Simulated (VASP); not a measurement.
# SeO2 (Pmc2_1) in VASP: electric field gradients with r2SCAN

Aim: the electric field gradients of SeO2 with r2SCAN.

All numbers are computed with VASP 6.6.1; they aren't measurements. Logs are shortened: lines on timing, memory, paths and dates and some standing lists are left out, and cuts for length are marked.

### 1 The cell of the first run

Symmetry: Pmc2_1, No. 26, orthorhombic system. Conventional cell: a = 5.072 Å, b = 4.470 Å, c = 7.531 Å, α = 90.00°, β = 90.00°, γ = 90.00°. Within 2.2 Å of Se (site symmetry m) lie 3 O at 1.64 to 1.83 Å. Se (site symmetry m) has 3 O at 1.65 to 1.82 Å within 2.2 Å. Within 2.4 Å of O (site symmetry 1) lie 2 Se at 1.82 to 1.83 Å. O (site symmetry m) has 1 Se at 1.64 Å within 2.2 Å. O (site symmetry m) has 1 Se at 1.65 Å within 2.2 Å.

### 2 Electric field gradients, r2SCAN

POSCAR

```
SeO2
1.0
    5.0722000000      0.0000000000      0.0000000000
    0.0000000000      4.4704000000      0.0000000000
    0.0000000000      0.0000000000      7.5309000000
Se O
4 8
Direct
    0.5000000000      0.2595983609      0.0027044948
    0.5000000000      0.7404016391      0.5027044948
    0.0000000000      0.1221981527      0.3754467978
    0.0000000000      0.8778018473      0.8754467978
    0.2510995060      0.1608854787      0.8375368317
    0.7489004940      0.8391145213      0.3375368317
    0.7489004940      0.1608854787      0.8375368317
    0.2510995060      0.8391145213      0.3375368317
    0.5000000000      0.6214154928      0.9653172958
    0.5000000000      0.3785845072      0.4653172958
    0.0000000000      0.7442022680      0.6712577483
    0.0000000000      0.2557977320      0.1712577483
```

INCAR.step1

```
SYSTEM = SeO2
ALGO = Normal
EDIFF = 1E-4
ENCUT = 520
GGA = PE
ISMEAR = -1
LASPH = .True.
LCHARG = .False.
LREAL = .False.
LWAVE = .True.
NBANDS = 48
NELM = 100
PREC = Accurate
SIGMA = 0.02
```

INCAR.step2

```
SYSTEM = SeO2
ALGO = Normal
EDIFF = 1E-8
ENCUT = 520
ISIF = 2
ISMEAR = -1
ISTART = 1
LASPH = .True.
LCHARG = .False.
LEFG = .True.
LMIXTAU = .True.
LREAL = .False.
LWAVE = .False.
METAGGA = R2SCAN
NBANDS = 48
NELM = 100
PREC = Accurate
SIGMA = 0.02
```

KPOINTS

```
k-points
0
Gamma
  5 5 3
  0 0 0
```

Potentials or basis: VASP PAW PBE potentials, release 64 (Se, O).

Started as:

```sh
$ cat potpaw_PBE.64/Se/POTCAR potpaw_PBE.64/O/POTCAR > POTCAR
$ cp INCAR.step1 INCAR
$ mpirun -np 1 vasp_std > vasp.out
$ cp INCAR.step2 INCAR
$ mpirun -np 1 vasp_std > vasp.out
```

OUTCAR:

```text
SYSTEM = SeO2
   EDIFF = 1E-8
   ENCUT = 520
   ISIF = 2
   ISMEAR = -1
   ISTART = 1
   LASPH = .True.
   LREAL = .False.
   METAGGA = R2SCAN
   NELM = 100
   PREC = Accurate

 ion  position               nearest neighbor table
   1  0.500  0.260  0.003-   9 1.64   7 1.83   5 1.83
   2  0.500  0.740  0.503-  10 1.64   8 1.83   6 1.83
   3  0.000  0.122  0.375-  12 1.65   8 1.82   6 1.82
   4  0.000  0.878  0.875-  11 1.65   7 1.82   5 1.82
   5  0.251  0.161  0.838-   4 1.82   1 1.83
   6  0.749  0.839  0.338-   3 1.82   2 1.83
   7  0.749  0.161  0.838-   4 1.82   1 1.83
   8  0.251  0.839  0.338-   3 1.82   2 1.83
   9  0.500  0.621  0.965-   1 1.64
  10  0.500  0.379  0.465-   2 1.64
  11  0.000  0.744  0.671-   4 1.65
  12  0.000  0.256  0.171-   3 1.65

  LATTYP: Found a simple orthorhombic cell.
 ALAT       =     4.4704000000
 B/A-ratio  =     1.1346188261
 C/A-ratio  =     1.6846143522

  Lattice vectors:

 A1 = (   0.0000000000,  -4.4704000000,   0.0000000000)
 A2 = (   5.0722000000,   0.0000000000,   0.0000000000)
 A3 = (   0.0000000000,   0.0000000000,   7.5309000000)

Analysis of symmetry for initial positions (statically):
=====================================================================
 Subroutine PRICEL returns:
 Original cell was already a primitive cell.

 Routine SETGRP: Setting up the symmetry group for a
 simple orthorhombic supercell.

 Subroutine GETGRP returns: Found  4 space group operations
 (whereof  2 operations were pure point group operations)
 out of a pool of  8 trial point group operations.

The static configuration has the point symmetry C_1h.
 The point group associated with its full space group is C_2v.

Analysis of symmetry for dynamics (positions and initial velocities):
=====================================================================
 Subroutine PRICEL returns:
 Original cell was already a primitive cell.

 Routine SETGRP: Setting up the symmetry group for a
 simple orthorhombic supercell.

 Subroutine GETGRP returns: Found  4 space group operations
 (whereof  2 operations were pure point group operations)
 out of a pool of  8 trial point group operations.

The dynamic configuration has the point symmetry C_1h.
 The point group associated with its full space group is C_2v.

 Subroutine INISYM returns: Found  4 space group operations
 (whereof  2 operations are pure point group operations),
 and found     1 'primitive' translations

----------------------------------------------------------------------------------------

                                     Primitive cell

  volume of cell :     170.7614

  direct lattice vectors                    reciprocal lattice vectors
     5.072200000  0.000000000  0.000000000     0.197153109  0.000000000  0.000000000
     0.000000000  4.470400000  0.000000000     0.000000000  0.223693629  0.000000000
     0.000000000  0.000000000  7.530900000     0.000000000  0.000000000  0.132786254

  length of vectors
     5.072200000  4.470400000  7.530900000     0.197153109  0.223693629  0.132786254

  position of ions in fractional coordinates (direct lattice)
     0.500000000  0.259598361  0.002704495
     0.500000000  0.740401639  0.502704495
     0.000000000  0.122198153  0.375446798
     0.000000000  0.877801847  0.875446798
     0.251099506  0.160885479  0.837536832
     0.748900494  0.839114521  0.337536832
     0.748900494  0.160885479  0.837536832
     0.251099506  0.839114521  0.337536832
     0.500000000  0.621415493  0.965317296
     0.500000000  0.378584507  0.465317296
     0.000000000  0.744202268  0.671257748
     0.000000000  0.255797732  0.171257748

  ion indices of the primitive-cell ions
   primitive index   ion index
[... 94 lines left out ...]
   IALGO  =     38    algorithm
   IMIX   =      4    mixing-type and parameters
     AMIX     =   0.40;   BMIX     =  1.00
     AMIX_MAG =   1.60;   BMIX_MAG =  1.00
  volume/ion in A,a.u.               =      14.23        96.03
  Fermi-wavevector in a.u.,A,eV,Ry     =   1.227597  2.319822 20.503900  1.506994
  Thomas-Fermi vector in A             =   2.362554
   LORBIT       =      0    0 simple, 1 ext, 2 COOP (PROOUT), +10 PAW based schemes
   METAGGA = R2SCAN    functional components
   LHFCALC =     F    Hartree Fock is set to
   AEXX    =    0.0000 exact exchange contribution
   IVDW    =     0    specifies the selected vdW correction
   LEPSILON=     F    determine dielectric tensor
   LRPA    =     F    only Hartree local field effects (RPA)
 non-spin polarized calculation
  energy-cutoff  :      520.00
  volume of cell :      170.76
 maximum number of plane-waves:      4627
 NGX is ok and might be reduce to    40
   NGX = 19   NGY = 17   NGZ = 29

 number of electron      72.0000002 magnetization

 Free energy of the ion-electron system (eV)
  ---------------------------------------------------
  ext. energy  EPLUGINS =         0.00000000
  ---------------------------------------------------
  free energy    TOTEN  =      -113.41837198 eV

  energy without entropy =     -113.41837198  energy(sigma->0) =     -113.41837198

 E-fermi :   1.4812     XC(G=0): -10.1255

 val. band max:        1.0409600245   @ k =   0.4000   0.0000   0.0000
 cond. band min:       5.1205519394   @ k =   0.0000   0.0000   0.0000
 fundamental gap:      4.0795919148
 Fermi energy:         1.4811815409

 k-point     1 :       0.0000    0.0000    0.0000
  band No.  band energies     occupation
      1     -21.0357      2.00000
      2     -20.7840      2.00000
      3     -18.8490      2.00000
      4     -18.7246      2.00000
      5     -17.9736      2.00000
      6     -17.9358      2.00000
[... 907 lines left out ...]
     47       9.0503      0.00000
     48       9.3044      0.00000

------------------------ aborting loop because EDIFF is reached ----------------------------------------

  FORCE on cell =-STRESS in cart. coord.  units (eV):
  Direction    XX          YY          ZZ          XY          YZ          ZX
  --------------------------------------------------------------------------------------
  -------------------------------------------------------------------------------------
  Total       -0.5185807     -2.1859412     -2.0331363      0.0000000      0.0000000      0.0000000
  in kB       -4.8656102    -20.5097058    -19.0760060      0.0000000      0.0000000      0.0000000
  external PRESSURE =     -14.8171073 kB  Pullay stress =       0.0000000 kB

 VOLUME and BASIS-vectors are now :
 -----------------------------------------------------------------------------
  energy-cutoff  :      520.00
  volume of cell :      170.76
      direct lattice vectors                 reciprocal lattice vectors
     5.072200000  0.000000000  0.000000000     0.197153109  0.000000000  0.000000000
     0.000000000  4.470400000  0.000000000     0.000000000  0.223693629  0.000000000
     0.000000000  0.000000000  7.530900000     0.000000000  0.000000000  0.132786254

 POSITION                                       TOTAL-FORCE (eV/Angst)
 -----------------------------------------------------------------------------------
      2.53610      1.16051      0.02037         0.000000      0.199147     -0.545118
      2.53610      3.30989      3.78582         0.000000     -0.199147     -0.545118
      0.00000      0.54627      2.82745         0.000000     -0.332839     -0.468761
      0.00000      3.92413      6.59290         0.000000      0.332839     -0.468761
      1.27363      0.71922      6.30741        -0.016835     -0.154157      0.315553
      3.79857      3.75118      2.54196         0.016835      0.154157      0.315553
      3.79857      0.71922      6.30741         0.016835     -0.154157      0.315553
      1.27363      3.75118      2.54196        -0.016835      0.154157      0.315553
      2.53610      2.77798      7.26971         0.000000     -0.412619      0.019726
      2.53610      1.69242      3.50426         0.000000      0.412619      0.019726
      0.00000      3.32688      5.05517         0.000000      0.161709      0.363046
      0.00000      1.14352      1.28972         0.000000     -0.161709      0.363046
 -----------------------------------------------------------------------------------
    total drift:                                0.000000     -0.000000     -0.000276

  FREE ENERGIE OF THE ION-ELECTRON SYSTEM (eV)
  ---------------------------------------------------
  free  energy   TOTEN  =      -113.4183719764 eV

  energy  without entropy=     -113.4183719764  energy(sigma->0) =     -113.41837198

 Electric field gradients (V/A^2)
---------------------------------------------------------------------
 ion       V_xx      V_yy      V_zz      V_xy      V_xz      V_yz
---------------------------------------------------------------------
   1     240.818  -119.318  -121.500     0.000    -0.000   264.206
   2     240.818  -119.318  -121.500     0.000     0.000  -264.206
   3     238.894   107.397  -346.291     0.000    -0.000  -135.716
   4     238.894   107.397  -346.291    -0.000     0.000   135.716
   5      34.879   -27.444    -7.435   127.842    68.408   -15.905
   6      34.879   -27.444    -7.435   127.842   -68.408    15.905
   7      34.879   -27.444    -7.435  -127.842   -68.408   -15.905
   8      34.879   -27.444    -7.435  -127.842    68.408    15.905
   9     -49.601   136.009   -86.408    -0.000    -0.000   -35.205
  10     -49.601   136.009   -86.408    -0.000     0.000    35.205
  11     -51.582   -59.729   111.310    -0.000    -0.000    77.881
  12     -51.582   -59.729   111.310     0.000    -0.000   -77.881
---------------------------------------------------------------------

 Electric field gradients after diagonalization (V/A^2)
 (convention: |V_zz| > |V_xx| > |V_yy|)
----------------------------------------------------------------------
 ion       V_xx      V_yy      V_zz     asymmetry (V_yy - V_xx)/ V_zz
----------------------------------------------------------------------
   1     240.818   143.799  -384.617       0.252
   2     240.818   143.799  -384.617       0.252
   3     238.894   144.896  -383.790       0.245
   4     238.894   144.896  -383.790       0.245
   5     148.618     1.344  -149.961       0.982
   6     148.618     1.344  -149.961       0.982
   7     148.618     1.344  -149.961       0.982
   8     148.618     1.344  -149.961       0.982
   9     -91.847   -49.601   141.449       0.299
  10     -91.847   -49.601   141.449       0.299
  11     -89.877   -51.582   141.459       0.271
  12     -89.877   -51.582   141.459       0.271
----------------------------------------------------------------------

           NMR quadrupolar parameters

 Cq : quadrupolar parameter    Cq=e*Q*V_zz/h
 eta: asymmetry parameters     (V_yy - V_xx)/ V_zz
 Q  : nuclear electric quadrupole moment in mb (millibarn)
----------------------------------------------------------------------
 ion       Cq(MHz)       eta       Q (mb)
----------------------------------------------------------------------
   1      -0.930       0.252       1.000
   2      -0.930       0.252       1.000
   3      -0.928       0.245       1.000
   4      -0.928       0.245       1.000
   5      -0.363       0.982       1.000
   6      -0.363       0.982       1.000
   7      -0.363       0.982       1.000
   8      -0.363       0.982       1.000
   9       0.342       0.299       1.000
  10       0.342       0.299       1.000
  11       0.342       0.271       1.000
  12       0.342       0.271       1.000
----------------------------------------------------------------------
```

Run time: 6.9 min. Hardware: 1 thread of Intel Xeon Platinum 8488C (Sapphire Rapids), shared host; peak memory 0.35 GiB.

What came out:

```yaml
Free_energy: -113.4184 eV
Pressure: -1.5 GPa
Largest_force: 0.580 eV/Å
Band_gap_on_the_k_mesh: 4.08 eV (least direct gap 4.21 eV)
Largest_electric_field_gradient_by_atom: Se -384.6, -383.8 (each value once); O -150.0, +141.4, +141.5 (each value once) V/Å²
```

Forces in eV/Å, atoms in the order of the input:
```
Se   0.000  0.199 -0.545
Se   0.000 -0.199 -0.545
Se   0.000 -0.333 -0.469
Se   0.000  0.333 -0.469
O   -0.017 -0.154  0.316
O    0.017  0.154  0.316
O    0.017 -0.154  0.316
O   -0.017  0.154  0.316
O    0.000 -0.413  0.020
O    0.000  0.413  0.020
O    0.000  0.162  0.363
O    0.000 -0.162  0.363
```

Stress tensor (GPa, compression positive):
```
-0.49  0.00  0.00
 0.00 -2.05  0.00
 0.00  0.00 -1.91
```

Electric field gradients, principal values (V/Å²):
| atom | least | middle | greatest (by size) |
| --- | --- | --- | --- |
| 1 Se | 143.799 | 240.818 | -384.617 |
| 2 Se | 143.799 | 240.818 | -384.617 |
| 3 Se | 144.896 | 238.894 | -383.790 |
| 4 Se | 144.896 | 238.894 | -383.790 |
| 5 O | 1.344 | 148.618 | -149.961 |
| 6 O | 1.344 | 148.618 | -149.961 |
| 7 O | 1.344 | 148.618 | -149.961 |
| 8 O | 1.344 | 148.618 | -149.961 |
| 9 O | -49.601 | -91.847 | 141.449 |
| 10 O | -49.601 | -91.847 | 141.449 |
| 11 O | -51.582 | -89.877 | 141.459 |
| 12 O | -51.582 | -89.877 | 141.459 |

Caveat: without QUAD_EFG the Cq values of the log hold for a quadrupole moment of 1 mb, not for the nuclei; the PAW data sets were made with another functional, which shifts forces and pressure a little. A k mesh can miss the band edges.
